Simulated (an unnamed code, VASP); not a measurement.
# Cross-check of Al36Ga12HN47 (H_N) between VASP and the unnamed code

Wanted: the spread between two codes on one cell, functional and k mesh. Of the first pair: The structure shown is the start of the unnamed-code relaxation below; VASP solves that cell, so the two are compared at the walk's first step.

Main program and level: unnamed code; plane waves, with VASP 6.6.1 beside it; PBEsol.

## (1) Set-up

The cell holds 96 atoms: 36 Al, 12 Ga, 47 N and 1 H. Cell: a = 10.087 Å, b = 9.390 Å, c = 10.836 Å, α = 90.0°, β = 90.0°, γ = 90.0°. It derives from Al3GaN4 (Al3GaN4 (Pm)). Nearest the centre at fractional (0.561, 0.500, 0.584): H96 at 0.05 Å, Al28 at 1.88 Å, Al30 at 1.88 Å, Al36 at 1.94 Å, Al26 at 1.94 Å, N95 at 3.06 Å, N59 at 3.08 Å, N87 at 3.08 Å. The cell carries charge +1.

## (2) the unnamed code: relaxation, PBEsol

The unnamed code runs on its default PAW (the set named soft_2) files.

The two programs are compared at the cell with which this relaxation starts, whose forces are those of its first step.

input.yaml reads:

```yaml
crystal:
  lattice:
    - [10.08692036, 0.0, 0.00025278]
    - [0.0, 9.39015678, 0.0]
    - [-0.00644816, 0.0, 10.83601904]
  atoms:
    - { symbol: Al, position: [0.25011429, 0.16666667, 0.08366547] }
    - { symbol: Al, position: [0.00045975, 0.16666667, 0.41740262] }
    - { symbol: Al, position: [0.00054363, 0.0, 0.16584607] }
    - { symbol: Ga, position: [0.24970976, 0.0, 0.33310101] }
    - { symbol: "N", position: [0.05558729, 0.0, 0.33316331] }
    - { symbol: "N", position: [0.06122767, 0.16666667, 0.08357752] }
    - { symbol: "N", position: [0.31256195, 0.16666667, 0.42009678] }
    - { symbol: "N", position: [0.31159516, 0.0, 0.16314772] }
    - { symbol: Al, position: [0.25011429, 0.16666667, 0.58366547] }
    - { symbol: Al, position: [0.00045975, 0.16666667, 0.91740262] }
    - { symbol: Al, position: [0.00054363, 0.0, 0.66584607] }
    - { symbol: Ga, position: [0.24970976, 0.0, 0.83310101] }
    - { symbol: "N", position: [0.05558729, 0.0, 0.83316331] }
    - { symbol: "N", position: [0.06122767, 0.16666667, 0.58357752] }
    - { symbol: "N", position: [0.31256195, 0.16666667, 0.92009678] }
    - { symbol: "N", position: [0.31159516, 0.0, 0.66314772] }
    - { symbol: Al, position: [0.25011429, 0.5, 0.08366547] }
    - { symbol: Al, position: [0.00045975, 0.5, 0.41740262] }
    - { symbol: Al, position: [0.00054363, 0.33333333, 0.16584607] }
    - { symbol: Ga, position: [0.24970976, 0.33333333, 0.33310101] }
    - { symbol: "N", position: [0.05558729, 0.33333333, 0.33316331] }
    - { symbol: "N", position: [0.06122767, 0.5, 0.08357752] }
    - { symbol: "N", position: [0.31256195, 0.5, 0.42009678] }
    - { symbol: "N", position: [0.31159516, 0.33333333, 0.16314772] }
    - { symbol: Al, position: [0.25011429, 0.5, 0.58366547] }
    - { symbol: Al, position: [0.00045975, 0.5, 0.91740262] }
    - { symbol: Al, position: [0.00054363, 0.33333333, 0.66584607] }
    - { symbol: Ga, position: [0.24970976, 0.33333333, 0.83310101] }
    - { symbol: "N", position: [0.05558729, 0.33333333, 0.83316331] }
    - { symbol: "N", position: [0.06122767, 0.5, 0.58357752] }
    - { symbol: "N", position: [0.31256195, 0.5, 0.92009678] }
    - { symbol: "N", position: [0.31159516, 0.33333333, 0.66314772] }
    - { symbol: Al, position: [0.25011429, 0.83333333, 0.08366547] }
    - { symbol: Al, position: [0.00045975, 0.83333333, 0.41740262] }
    - { symbol: Al, position: [0.00054363, 0.66666667, 0.16584607] }
    - { symbol: Ga, position: [0.24970976, 0.66666667, 0.33310101] }
    - { symbol: "N", position: [0.05558729, 0.66666667, 0.33316331] }
    - { symbol: "N", position: [0.06122767, 0.83333333, 0.08357752] }
    - { symbol: "N", position: [0.31256195, 0.83333333, 0.42009678] }
    - { symbol: "N", position: [0.31159516, 0.66666667, 0.16314772] }
    - { symbol: Al, position: [0.25011429, 0.83333333, 0.58366547] }
    - { symbol: Al, position: [0.00045975, 0.83333333, 0.91740262] }
    - { symbol: Al, position: [0.00054363, 0.66666667, 0.66584607] }
    - { symbol: Ga, position: [0.24970976, 0.66666667, 0.83310101] }
    - { symbol: "N", position: [0.05558729, 0.66666667, 0.83316331] }
    - { symbol: "N", position: [0.06122767, 0.83333333, 0.58357752] }
    - { symbol: "N", position: [0.31256195, 0.83333333, 0.92009678] }
    - { symbol: "N", position: [0.31159516, 0.66666667, 0.66314772] }
    - { symbol: Al, position: [0.75011429, 0.16666667, 0.08366547] }
    - { symbol: Al, position: [0.50045975, 0.16666667, 0.41740262] }
    - { symbol: Al, position: [0.50054363, 0.0, 0.16584607] }
    - { symbol: Ga, position: [0.74970976, 0.0, 0.33310101] }
    - { symbol: "N", position: [0.55558729, 0.0, 0.33316331] }
    - { symbol: "N", position: [0.56122767, 0.16666667, 0.08357752] }
    - { symbol: "N", position: [0.81256195, 0.16666667, 0.42009678] }
    - { symbol: "N", position: [0.81159516, 0.0, 0.16314772] }
    - { symbol: Al, position: [0.75011429, 0.16666667, 0.58366547] }
    - { symbol: Al, position: [0.50045975, 0.16666667, 0.91740262] }
    - { symbol: Al, position: [0.50054363, 0.0, 0.66584607] }
    - { symbol: Ga, position: [0.74970976, 0.0, 0.83310101] }
    - { symbol: "N", position: [0.55558729, 0.0, 0.83316331] }
    - { symbol: "N", position: [0.56122767, 0.16666667, 0.58357752] }
    - { symbol: "N", position: [0.81256195, 0.16666667, 0.92009678] }
    - { symbol: "N", position: [0.81159516, 0.0, 0.66314772] }
    - { symbol: Al, position: [0.75011429, 0.5, 0.08366547] }
    - { symbol: Al, position: [0.50045975, 0.5, 0.41740262] }
    - { symbol: Al, position: [0.50054363, 0.33333333, 0.16584607] }
    - { symbol: Ga, position: [0.74970976, 0.33333333, 0.33310101] }
    - { symbol: "N", position: [0.55558729, 0.33333333, 0.33316331] }
    - { symbol: "N", position: [0.56122767, 0.5, 0.08357752] }
    - { symbol: "N", position: [0.81256195, 0.5, 0.42009678] }
    - { symbol: "N", position: [0.81159516, 0.33333333, 0.16314772] }
    - { symbol: Al, position: [0.75011429, 0.5, 0.58366547] }
    - { symbol: Al, position: [0.50045975, 0.5, 0.91740262] }
    - { symbol: Al, position: [0.50054363, 0.33333333, 0.66584607] }
    - { symbol: Ga, position: [0.74970976, 0.33333333, 0.83310101] }
    - { symbol: "N", position: [0.55558729, 0.33333333, 0.83316331] }
    - { symbol: H, position: [0.56122767, 0.5, 0.58357752] }
    - { symbol: "N", position: [0.81256195, 0.5, 0.92009678] }
    - { symbol: "N", position: [0.81159516, 0.33333333, 0.66314772] }
    - { symbol: Al, position: [0.75011429, 0.83333333, 0.08366547] }
    - { symbol: Al, position: [0.50045975, 0.83333333, 0.41740262] }
    - { symbol: Al, position: [0.50054363, 0.66666667, 0.16584607] }
    - { symbol: Ga, position: [0.74970976, 0.66666667, 0.33310101] }
    - { symbol: "N", position: [0.55558729, 0.66666667, 0.33316331] }
    - { symbol: "N", position: [0.56122767, 0.83333333, 0.08357752] }
    - { symbol: "N", position: [0.81256195, 0.83333333, 0.42009678] }
    - { symbol: "N", position: [0.81159516, 0.66666667, 0.16314772] }
    - { symbol: Al, position: [0.75011429, 0.83333333, 0.58366547] }
    - { symbol: Al, position: [0.50045975, 0.83333333, 0.91740262] }
    - { symbol: Al, position: [0.50054363, 0.66666667, 0.66584607] }
    - { symbol: Ga, position: [0.74970976, 0.66666667, 0.83310101] }
    - { symbol: "N", position: [0.55558729, 0.66666667, 0.83316331] }
    - { symbol: "N", position: [0.56122767, 0.83333333, 0.58357752] }
    - { symbol: "N", position: [0.81256195, 0.83333333, 0.92009678] }
    - { symbol: "N", position: [0.81159516, 0.66666667, 0.66314772] }
  host:
    repeats: [2, 3, 2]
    atoms:
      - { symbol: Al, position: [0.50022857, 0.5, 0.16733093] }
      - { symbol: Al, position: [0.00091951, 0.5, 0.83480524] }
      # ... 6 more atoms of the perfect host
total_charge: 1
basis:
  ecutwfc: 420
  xc_grid: 2
hamiltonian:
  xc: pbesol
kpoints:
  mp_grid: { grid: [1, 1, 1], shift: [0.25, 0.25, 0.25] }
magnetization:
  spin_polarized: true
  initial_magnetization: 1
  spin_locking: { lock_magnetization: hard }
scf:
  occupations: { method: fixed }
  max_iter: 80
output:
  forces: true
  charged_corrections:
    epsilon: [4.99, 4.79, 4.8]
    static_epsilon: [9.98, 8.63, 8.67]
    defect_position: [0.561228, 0.5, 0.583578]
relax:
  f_tol: 0.02
  max_steps: 80
  random_displacement: { amplitude: 0.05, seed: 2141 }
checkpoint:
  write: "../qp1_M1.relax.run"
  compress: false
  write_wavefunctions: true
  write_every: 100000
```

Run with:

```sh
$ dft run input.yaml --threads 8 --pin off --max-ram 14131MiB --backend cpu --events-out ev --progress --plain --runs-dir out
```

Numbers of over 12 decimals in the logs are rounded to 6 here.

Output:

```text
Engine: dft, aarch64-unknown-linux-gnu
Pseudopotentials: kind: paw
Pseudopotential: Al, paw, valence charge 3, recommended cutoff 420 eV (normal), Al.paw
Pseudopotential: Ga, paw, valence charge 13, recommended cutoff 420 eV (normal), Ga.paw
Pseudopotential: N, paw, valence charge 5, recommended cutoff 420 eV (normal), N.paw
Pseudopotential: H, paw, valence charge 1, recommended cutoff 420 eV (normal), H.paw
Functional definition: PBEsol
  exchange = pbesol_x
  correlation = pbesol_c
Crystal: 96 atoms, lattice volume = 1026.364 Å³
Basis set: ecut = 420 eV, 20007 PW (Γ), exchange–correlation on 144×128×150 points (8 copies of the dense FFT grid, shifted against one another)
Bands: 346, of which v1, the nominal top of the filled ones, is band 250 counted from 1 (249 counted from 0)
Symmetry: 1 space group operations
k-points: 1
Non-local potential: Al, projectors of the file, l = 0: 2, l = 1: 2, l = 2: 1
Non-local potential: Ga, projectors of the file, l = 0: 2, l = 1: 2, l = 2: 3, l = 3: 1
Non-local potential: N, projectors of the file, l = 0: 2, l = 1: 2, l = 2: 1
Non-local potential: H, projectors of the file, l = 0: 2, l = 1: 1
PAW form: soft (Blöchl's): semilocal exchange-correlation on the pseudo side does not see the compensation charge
PAW frozen core: Al, regenerated for the run's functional, and the local potential with it (the file was generated under x = pbe(κ = 0.804, μ = 0.219515), c = pbe(β = 0.066725))
PAW frozen core: Ga, regenerated for the run's functional, and the local potential with it (the file was generated under x = pbe(κ = 0.804, μ = 0.219515), c = pbe(β = 0.066725))
PAW frozen core: N, regenerated for the run's functional, and the local potential with it (the file was generated under x = pbe(κ = 0.804, μ = 0.219515), c = pbe(β = 0.066725))
PAW one-centre angular grid: Al, 110 points (default); XC on 64 Gauss nodes
PAW one-centre angular grid: Ga, 590 points (default); XC on 64 Gauss nodes
PAW one-centre angular grid: N, 110 points (default); XC on 64 Gauss nodes
PAW one-centre angular grid: H, 110 points (default); XC on 64 Gauss nodes
Initial density: superposition of atomic densities (chi_scale 0.1, normalization cell, long waves kept (reshape's long-wave potential 0.27 eV rms))
Starting moments: Σ|m| = 1 μB on 96 of 96 sites
Initial wavefunctions: pseudopotential atomic-orbital guess
Functional: x = pbesol(κ = 0.804, μ = 0.123457), c = pbesol(β = 0.046)
SCF iter   1: F=—  HF=-81781.678916 eV  |F-HF|=—  |Δ(HF+E_count)|=         —  Δρ=6.30e-2 (↑6.22e-2 ↓6.30e-2)  dr2=1.79e2  dr2_m=6.22e-2  M=1.000 μB ∫|m|=1.018 μB  β_m=0.30  ethr=3.10e-3  ⟨swp⟩=5.0  Hψ=2084  notcnv=0  defer=188
preconditioner: auto → Resta (q_TF=auto, 2.419 Å⁻¹)  ε∞=3.7  [insulator: Δε(μ)=0.140 eV  Ē_g=15.837 eV  n_scr=252 (ndim 8)  ℏωp=25.9 eV  f_vac=0.000  ε∞_Penn≈3.7]
spin=Collinear: Resta preconditioning applied to the charge; magnetization (m = ρ↑ − ρ↓) channel mixes plain (no charge-response kernel on spin).
SCF iter   2: F=—  HF=-81740.901243 eV  |F-HF|=—  |Δ(HF+E_count)|=    4.08e1  Δρ=3.30e-2 (↑3.24e-2 ↓3.30e-2)  dr2=4.67e1  dr2_m=3.62e-2  M=1.000 μB ∫|m|=1.020 μB  β_m=0.44  ethr=3.10e-3  ⟨swp⟩=3.0  Hψ=1219  notcnv=0  defer=186
SCF iter   3: F=—  HF=-81727.190725 eV  |F-HF|=—  |Δ(HF+E_count)|=    1.37e1  Δρ=1.27e-2 (↑1.27e-2 ↓1.27e-2)  dr2=4.07e0  dr2_m=6.87e-3  M=1.000 μB ∫|m|=1.038 μB  β_m=0.68  ethr=3.10e-3  ⟨swp⟩=3.0  Hψ=1030  notcnv=0  defer=188
SCF iter   4: F=—  HF=-81726.127211 eV  |F-HF|=—  |Δ(HF+E_count)|=    1.06e0  Δρ=1.48e-3 (↑1.48e-3 ↓1.44e-3)  dr2=8.39e-2  dr2_m=3.90e-4  M=1.000 μB ∫|m|=1.066 μB  β_m=0.79  ethr=8.15e-4  ⟨swp⟩=2.0  Hψ=997  notcnv=0  defer=189
SCF iter   5: F=—  HF=-81726.145597 eV  |F-HF|=—  |Δ(HF+E_count)|=   1.84e-2  Δρ=1.08e-3 (↑1.08e-3 ↓9.89e-4)  dr2=3.13e-2  dr2_m=4.09e-4  M=1.000 μB ∫|m|=1.071 μB  β_m=0.73  ethr=1.68e-5  ⟨swp⟩=3.0  Hψ=1013  notcnv=0  defer=189
SCF iter   6: F=—  HF=-81726.138292 eV  |F-HF|=—  |Δ(HF+E_count)|=   7.30e-3  Δρ=2.27e-4 (↑2.27e-4 ↓1.96e-4)  dr2=1.82e-3  dr2_m=2.86e-5  M=1.000 μB ∫|m|=1.073 μB  β_m=0.72  ethr=6.27e-6  ⟨swp⟩=2.5  Hψ=1009  notcnv=0  defer=189
SCF iter   7: F=—  HF=-81726.138064 eV  |F-HF|=—  |Δ(HF+E_count)|=   2.28e-4  Δρ=8.90e-5 (↑8.90e-5 ↓7.22e-5)  dr2=2.78e-4  dr2_m=4.83e-6  M=1.000 μB ∫|m|=1.073 μB  β_m=0.77  ethr=3.65e-7  ⟨swp⟩=2.0  Hψ=1191  notcnv=0  defer=189
SCF iter   8: F=—  HF=-81726.138107 eV  |F-HF|=—  |Δ(HF+E_count)|=   4.31e-5  Δρ=5.21e-5 (↑5.17e-5 ↓5.21e-5)  dr2=1.03e-4  dr2_m=2.51e-7  M=1.000 μB ∫|m|=1.073 μB  β_m=0.71  ethr=5.58e-8  ⟨swp⟩=2.0  Hψ=1006  notcnv=0  defer=189
SCF iter   9: F=—  HF=-81726.138095 eV  |F-HF|=—  |Δ(HF+E_count)|=   1.16e-5  Δρ=1.55e-5 (↑1.55e-5 ↓9.94e-6)  dr2=4.97e-6  dr2_m=5.82e-7  M=1.000 μB ∫|m|=1.073 μB  β_m=0.81  ethr=2.00e-9  ⟨swp⟩=2.0  Hψ=2203  notcnv=0
[...]
--- Relaxed structure (12 steps of the walk, 12 accepted, 0 SCFs on fresh bases) ---
  F+E_penalty+E_count = -81729.44482864 eV   max|allowed force component| = 4.143e-3 eV/Å
  atoms:
    - { symbol: Al, position: [0.249979, 0.166127, 0.083260] }
    - { symbol: Al, position: [0.000844594, 0.166624, 0.415592] }
    - { symbol: Al, position: [0.000983065, -5.569966685450058e-5, 0.164533] }
    - { symbol: Ga, position: [0.249667, -7.27126238410873e-5, 0.332100] }
    - { symbol: N, position: [0.055876, -4.321090753133441e-5, 0.331968] }
    - { symbol: N, position: [0.061524, 0.166297, 0.081923] }
    - { symbol: N, position: [0.312872, 0.166376, 0.419896] }
    - { symbol: N, position: [0.312194, -7.490353386603821e-5, 0.162838] }
    - { symbol: Al, position: [0.247744, 0.165335, 0.582206] }
    - { symbol: Al, position: [-6.420131271656646e-5, 0.166041, 0.916217] }
    - { symbol: Al, position: [-0.00131888, -6.914228378938968e-5, 0.664566] }
    - { symbol: Ga, position: [0.248492, -8.326221869856416e-5, 0.832428] }
    - { symbol: N, position: [0.054858, -5.524974595650075e-5, 0.831325] }
    - { symbol: N, position: [0.059401, 0.166556, 0.582346] }
    - { symbol: N, position: [0.312119, 0.166424, 0.919410] }
    - { symbol: N, position: [0.310973, -8.99854694255109e-5, 0.662238] }
    - { symbol: Al, position: [0.250267, 0.499901, 0.083137] }
    - { symbol: Al, position: [0.00539031, 0.499965, 0.413161] }
    - { symbol: Al, position: [0.00188283, 0.333059, 0.163913] }
    - { symbol: Ga, position: [0.252283, 0.332700, 0.332326] }
    - { symbol: N, position: [0.058713, 0.332638, 0.331278] }
    - { symbol: N, position: [0.061757, 0.499941, 0.081915] }
    - { symbol: N, position: [0.319236, 0.499980, 0.421739] }
    - { symbol: N, position: [0.312420, 0.333262, 0.162207] }
    - { symbol: Al, position: [0.250088, 0.499925, 0.583434] }
    - { symbol: Al, position: [-0.00053937, 0.499956, 0.916547] }
    - { symbol: Al, position: [0.000230046, 0.333281, 0.664339] }
    - { symbol: Ga, position: [0.246779, 0.333094, 0.834598] }
    - { symbol: N, position: [0.053693, 0.333351, 0.831686] }
    - { symbol: N, position: [0.060843, 0.499947, 0.581326] }
    - { symbol: N, position: [0.312093, 0.499983, 0.919125] }
    - { symbol: N, position: [0.308167, 0.332090, 0.663241] }
    - { symbol: Al, position: [0.249978, 0.833688, 0.083278] }
    - { symbol: Al, position: [0.000870445, 0.833298, 0.415590] }
    - { symbol: Al, position: [0.00188771, 0.666820, 0.163926] }
    - { symbol: Ga, position: [0.252302, 0.667128, 0.332322] }
    - { symbol: N, position: [0.058751, 0.667265, 0.331281] }
    - { symbol: N, position: [0.061524, 0.833580, 0.081942] }
    - { symbol: N, position: [0.312851, 0.833574, 0.419871] }
    - { symbol: N, position: [0.312428, 0.666557, 0.162208] }
    - { symbol: Al, position: [0.247736, 0.834516, 0.582192] }
    - { symbol: Al, position: [-7.20292019300502e-5, 0.833874, 0.916236] }
    - { symbol: Al, position: [0.000211956, 0.666616, 0.664325] }
    - { symbol: Ga, position: [0.246721, 0.666750, 0.834624] }
    - { symbol: N, position: [0.053655, 0.666551, 0.831686] }
    - { symbol: N, position: [0.059451, 0.833309, 0.582341] }
    - { symbol: N, position: [0.312082, 0.833535, 0.919424] }
    - { symbol: N, position: [0.308110, 0.667797, 0.663266] }
    - { symbol: Al, position: [0.750971, 0.165966, 0.081882] }
    - { symbol: Al, position: [0.500098, 0.166997, 0.416547] }
    - { symbol: Al, position: [0.500976, -3.037860569187117e-5, 0.167014] }
    - { symbol: Ga, position: [0.750307, -8.728192381323178e-5, 0.331547] }
[...]
- { symbol: Al, position: [0.749699, 0.167194, 0.581616] }
    - { symbol: Al, position: [0.499895, 0.164079, 0.919383] }
    - { symbol: Al, position: [0.499295, -5.6413360418111355e-5, 0.665446] }
    - { symbol: Ga, position: [0.749031, -0.000125562, 0.831482] }
[...]
- { symbol: Ga, position: [0.751934, 0.331649, 0.329153] }
[...]
- { symbol: Al, position: [0.499797, 0.499989, 0.917866] }
    - { symbol: Al, position: [0.492065, 0.321898, 0.677124] }
    - { symbol: Ga, position: [0.749934, 0.333346, 0.832488] }
[...]
- { symbol: H, position: [0.529562, 0.500190, 0.642068] }
[...]
- { symbol: Al, position: [0.750970, 0.833835, 0.081928] }
    - { symbol: Al, position: [0.500048, 0.832948, 0.416484] }
    - { symbol: Al, position: [0.500932, 0.667778, 0.162420] }
    - { symbol: Ga, position: [0.751953, 0.668141, 0.329179] }
    - { symbol: N, position: [0.557724, 0.669540, 0.329160] }
    - { symbol: N, position: [0.562055, 0.834937, 0.083581] }
    - { symbol: N, position: [0.812766, 0.832993, 0.418636] }
    - { symbol: N, position: [0.813009, 0.667059, 0.160247] }
    - { symbol: Al, position: [0.749655, 0.832596, 0.581579] }
    - { symbol: Al, position: [0.499873, 0.835899, 0.919511] }
    - { symbol: Al, position: [0.491921, 0.678190, 0.677320] }
    - { symbol: Ga, position: [0.749914, 0.666468, 0.832493] }
    - { symbol: N, position: [0.555990, 0.668881, 0.837297] }
    - { symbol: N, position: [0.559958, 0.830199, 0.583703] }
    - { symbol: N, position: [0.812264, 0.833609, 0.917887] }
    - { symbol: N, position: [0.808535, 0.664520, 0.660587] }
```

Elapsed: 4.6 min, on 8 threads of Arm Neoverse V1, shared host; peak memory 3.9 GiB.

In the SCF lines HF is the Harris–Foulkes energy and dr2 the Hartree energy of the density residual, in eV; the loop may stop once dr2 is under the threshold and the program's other checks hold. Hψ counts applications of the Hamiltonian.

(Continued in part 2 of 2.)

[Lines on the potential files, build, host, timing and source positions are cut from VASP's logs without a mark.]

[Logs are printed without paths, hosts, clocks, repeated set-up lines and the standing remarks that a program may print on its own settings, such as how far it seeks lower states.]

[Hosts, paths, dates, database ids (printed as entryN), source tags and the programs' standing remarks are cut or masked in the printed files.]

[VASP runs that did not converge can be left out without a line of their own.]
